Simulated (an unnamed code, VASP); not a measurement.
# CeN in two plane-wave programs, part 2 of 2

Aim: how closely do two programs agree when they are given the same cell, functional and k mesh?

VASP 6.6.1 and the unnamed code.

So far: Starting point; VASP: zone-centre phonons, PBEsol.

The database entry behind the starting cell differs from later determinations by our own check (0.1 to 0.3 % short, probably kX units), so it need not match the best structure at ambient conditions.

**3. The unnamed code: zone-centre phonons, PBEsol**

Level of this step: the unnamed code beside VASP: Kohn-Sham DFT, plane waves, PBEsol (unnamed code).

The unnamed code runs on its default PAW (the set named soft_2) files.

The same cell, functional, mesh and smearing now go to the unnamed code, which takes its cutoff from its data sets.

Contents of input.yaml:

```yaml
crystal:
  lattice:
    - [0.0, 2.4943971911, 2.4943971911]
    - [2.4943971911, 0.0, 2.4943971911]
    - [2.4943971911, 2.4943971911, 0.0]
  atoms:
    - { symbol: Ce, position: [0.0, 0.0, 0.0] }
    - { symbol: "N", position: [0.5, 0.5, 0.5] }
hamiltonian:
  xc: pbesol
  pseudopotentials: { kind: paw }
kpoints:
  mp_grid: { grid: [14, 14, 14] }
scf:
  occupations: { method: gaussian, width: 0.05 }
phonons:
  method: dfpt
  qpoints: [[0, 0, 0]]
```

Launch:

```sh
dft run input.yaml --threads 4 --pin off --max-ram 9216MiB --backend cpu --events-out ev --progress --plain --runs-dir out
```

Numbers of over 12 decimals in the logs are rounded to 6 here.

Output:

```text
band count auto-derived: 19 (N_el = 17.0; filled up to band 9; 13 by the electrons, moments and atoms)
Engine: dft, aarch64-unknown-linux-gnu
Pseudopotentials: kind: paw
Pseudopotential: Ce, paw, valence charge 12, recommended cutoff 420 eV (normal), Ce.paw
Pseudopotential: N, paw, valence charge 5, recommended cutoff 420 eV (normal), N.paw
Functional definition: PBEsol
  exchange = pbesol_x
  correlation = pbesol_c
Crystal: 2 atoms, lattice volume = 31.040 Å³
Basis set: ecut = 420 eV, 609 PW (Γ), exchange–correlation on 48×48×48 points (8 copies of the dense FFT grid, shifted against one another)
Bands: 19, of which v1, the nominal top of the filled ones, is band 9 counted from 1 (8 counted from 0)
Symmetry: 48 space group operations
k-points: 244 of 2744 (irreducible under 8 space group operations, time reversal used)
Non-local potential: Ce, projectors of the file, l = 0: 3, l = 1: 2, l = 2: 2, l = 3: 3
Non-local potential: N, projectors of the file, l = 0: 2, l = 1: 2, l = 2: 1
PAW form: soft (Blöchl's): semilocal exchange-correlation on the pseudo side does not see the compensation charge
PAW frozen core: Ce, regenerated for the run's functional, and the local potential with it (the file was generated under x = pbe(κ = 0.804, μ = 0.219515), c = pbe(β = 0.066725))
PAW frozen core: N, regenerated for the run's functional, and the local potential with it (the file was generated under x = pbe(κ = 0.804, μ = 0.219515), c = pbe(β = 0.066725))
PAW one-centre angular grid: Ce, 590 points (default); XC on 64 Gauss nodes
PAW one-centre angular grid: N, 110 points (default); XC on 64 Gauss nodes
Initial density: superposition of atomic densities (neutral atoms: chi_scale 0, normalization atom), corrected by the library's trained network
Initial wavefunctions: pseudopotential atomic-orbital guess
Functional: x = pbesol(κ = 0.804, μ = 0.123457), c = pbesol(β = 0.046)
SCF iter   1: F=—  HF=-6866.443983 eV  |F-HF|=—  |Δ(HF+E_count)|=         —  Δρ=1.41e-2  dr2=6.23e-2  ethr=1.77e-3  ⟨swp⟩=6.0  Hψ=24750  notcnv=0
preconditioner: auto → none  [metal: Δε(μ)=0.013 eV  Ē_g=11.997 eV  σ=0.050 eV  W_gap=0.15  n_scr=8 (ndim 8)  ℏωp=25.8 eV  f_vac=0.006  D(μ)=2.44/eV (n_scr^D=26)  sad-step TF]
SCF iter   2: F=—  HF=-6866.433640 eV  |F-HF|=—  |Δ(HF+E_count)|=   1.03e-2  Δρ=7.83e-3  dr2=2.07e-2  ethr=3.66e-4  ⟨swp⟩=2.0  Hψ=8333  notcnv=0  defer=400
SCF iter   3: F=—  HF=-6866.428691 eV  |F-HF|=—  |Δ(HF+E_count)|=   4.95e-3  Δρ=4.84e-4  dr2=3.63e-5  ethr=1.22e-4  ⟨swp⟩=2.1  Hψ=6738  notcnv=0  defer=611
SCF iter   4: F=—  HF=-6866.428684 eV  |F-HF|=—  |Δ(HF+E_count)|=   6.35e-6  Δρ=4.26e-5  dr2=2.47e-7  ethr=2.14e-7  ⟨swp⟩=2.2  Hψ=5726  notcnv=0  defer=611
SCF iter   5: F=—  HF=-6866.428684 eV  |F-HF|=—  |Δ(HF+E_count)|=   2.45e-7  Δρ=1.24e-5  dr2=3.29e-8  ethr=1.45e-9  ⟨swp⟩=2.2  Hψ=5953  notcnv=0  defer=611
SCF iter   6: F=—  HF=-6866.428684 eV  |F-HF|=—  |Δ(HF+E_count)|=   5.71e-9  Δρ=2.01e-6  dr2=1.02e-9  ethr=1.94e-10  ⟨swp⟩=1.5  Hψ=4191  notcnv=0  defer=611
SCF iter   7: F=-6866.428684 eV  HF=-6866.428684 eV  |F-HF|=9.09e-13  |Δ(HF+E_count)|=  2.00e-10  Δρ=8.93e-8  dr2=1.81e-12  ethr=1.00e-12  ⟨swp⟩=9.5  Hψ=25085  notcnv=0
SCF 1 converged in 7 iterations: F = -6866.428684 eV  dr2 = 1.81e-12
  greatest PAW one-centre occupation: 0.983 electrons in one spin orbital (limit 2), on the Ce atom at site 0 (counted from 0), in its partial waves of l = 0
DFPT response loops at Γ: preconditioner auto → Kerker (q_TF=auto, 2.468 Å⁻¹) (partly filled bands, converged f_vac=0.006); β = 1.00, the filter's whole step (`scf.mixing.beta` (0.50) is not read by the response loops under this deck's `scf.mixing.preconditioner`; to damp them name `kerker` or `kerker_dos`, under which they read `scf.mixing.beta`, and type it under 1.00, their step now; both keys bind the ground state too); Broyden in place of MSR1
SCF converged after 7 iterations
Free energy (F): -6866.428684 eV
Harris-Foulkes:  -6866.428684 eV  (|F-HF|=9.09e-13)
Internal energy: -6866.425722 eV  (E = F + TS)
E sigma→0 (E₀):  -6866.427203 eV
Entropy (-TS):   -0.002962 eV (-1.481 meV/atom)
Fermi energy:    15.531963 eV
--- Per-component energies (eV) ---
  E_band       = 52.631249
  E_kinetic    = 512.169156
  E_local      = -400.189612  (includes V_loc(G=0)·N_el)
  E_nonlocal   = -8.762912
  E_hartree    = 130.079805
  E_xc         = -287.346781
  E_vxc        = -330.941849  (∫ρ·V_xc dr)
  E_paw        = -5505.654999  (= ΣΔE_a)
  E_vpaw       = 20.196740  (= ΣTr[D̂ρ^β])
  E_aug_tail   = 0.000090  (compensation charges beyond the density's cutoff)
  E_ewald      = -1306.974863
  E_core_change = 0.254394  (= ΣΔE_core)
  E_smearing   = -0.002962  (= −TS)
  E_closure    = 0.000000  (closes the sum)
  Σ components = -6866.428684   (vs F -6866.428684, Δ=0.00e0)
--- Band table (eV; the first three rows and the last of 244) ---
  k-point 0: bands = [... 5 lower, 13.4559, 13.4559, 13.4559, 15.6084, 16.4750, 16.4750, 16.4750, 17.3547, ... 6 higher]
  k-point 1: bands = [... 5 lower, 13.3061, 13.3654, 13.3654, 15.5731, 16.3999, 16.3999, 16.4759, 17.0362, ... 6 higher]
  k-point 2: bands = [... 5 lower, 12.9007, 13.1186, 13.1186, 15.5099, 16.2660, 16.2660, 16.4784, 16.7412, ... 6 higher]
  k-point 243: bands = [... 5 lower, 12.2262, 13.9659, 14.2184, 15.5817, 15.8693, 16.1387, 16.1621, 16.3147, ... 6 higher]
--- Phonons (Γ-DFPT): 2 representative perturbations + reference, on 244 of 2744 k-points (Σ response iterations 10) ---
  k mesh reduced under 8 symmetry operations, with k and −k counted as one. Each operation leaves every solved perturbation unchanged. A smaller set is not used because it would not reduce the number of displacements times k-points to solve
  ASR residual: 6.162e-5 → 0.000e0 eV/Å²; symmetrization residual: 4.859e-6 eV/Å²
  ASR residual per site (eV/Å²): 6.16e-5 4.05e-5
  Γ frequencies (cm⁻¹): 0.00 0.00 0.00 314.55 314.55 314.55
  non-analytic LO–TO correction: not included (Born effective charges unavailable; polar crystals: no LO–TO splitting at Γ)
--- Phonons (arbitrary-q DFPT): 1 explicit q-point ---
  q = [0, 0, 0] (of the zone-centre solve; hermiticity 2.10e-6, symmetrization 3.34e-13): -0.00 -0.00 0.00 314.55 314.55 314.55
  sum rule: each row above includes the acoustic sum rule's correction from the zone centre's row sums; it moved no ω² by more than (0.89 cm⁻¹)²
```

Run time: 18 s. Hardware: 4 threads of Arm Neoverse N1, shared host; peak memory 0.67 GiB.

**4. Comparison**

Known differences besides the PAW data sets themselves: the cutoff is 420 eV in the unnamed code and 560 eV in VASP; the unnamed code makes its cores anew for this functional, VASP keeps those of its PBE data sets. Total energies have different zeros and are not compared.

Compared:

| quantity | unnamed code | VASP | difference |
| --- | --- | --- | --- |
| mode 4 to 6 (cm⁻¹) | 314.6 | 314.8 | -0.06 % |

**5. Summary of results**

- difference in mode 4 to 6 (zone-centre phonons, PBEsol): -0.064 %

The difference in mode 4 to 6 is -0.064 % (zone-centre phonons, PBEsol), within the 3 % picked in this series as the mark of a large difference. 2 further runs on this material are not shown. How closely two codes agree says nothing of how well the functional describes the real material.

[Lines on the potential files, build, host, timing and source positions are cut from VASP's logs without a mark.]

[Logs are printed without paths, hosts, clocks, repeated set-up lines and the standing remarks that a program may print on its own settings, such as how far it seeks lower states.]

[Hosts, paths, dates, database ids (printed as entryN), source tags and the programs' standing remarks are cut or masked in the printed files.]
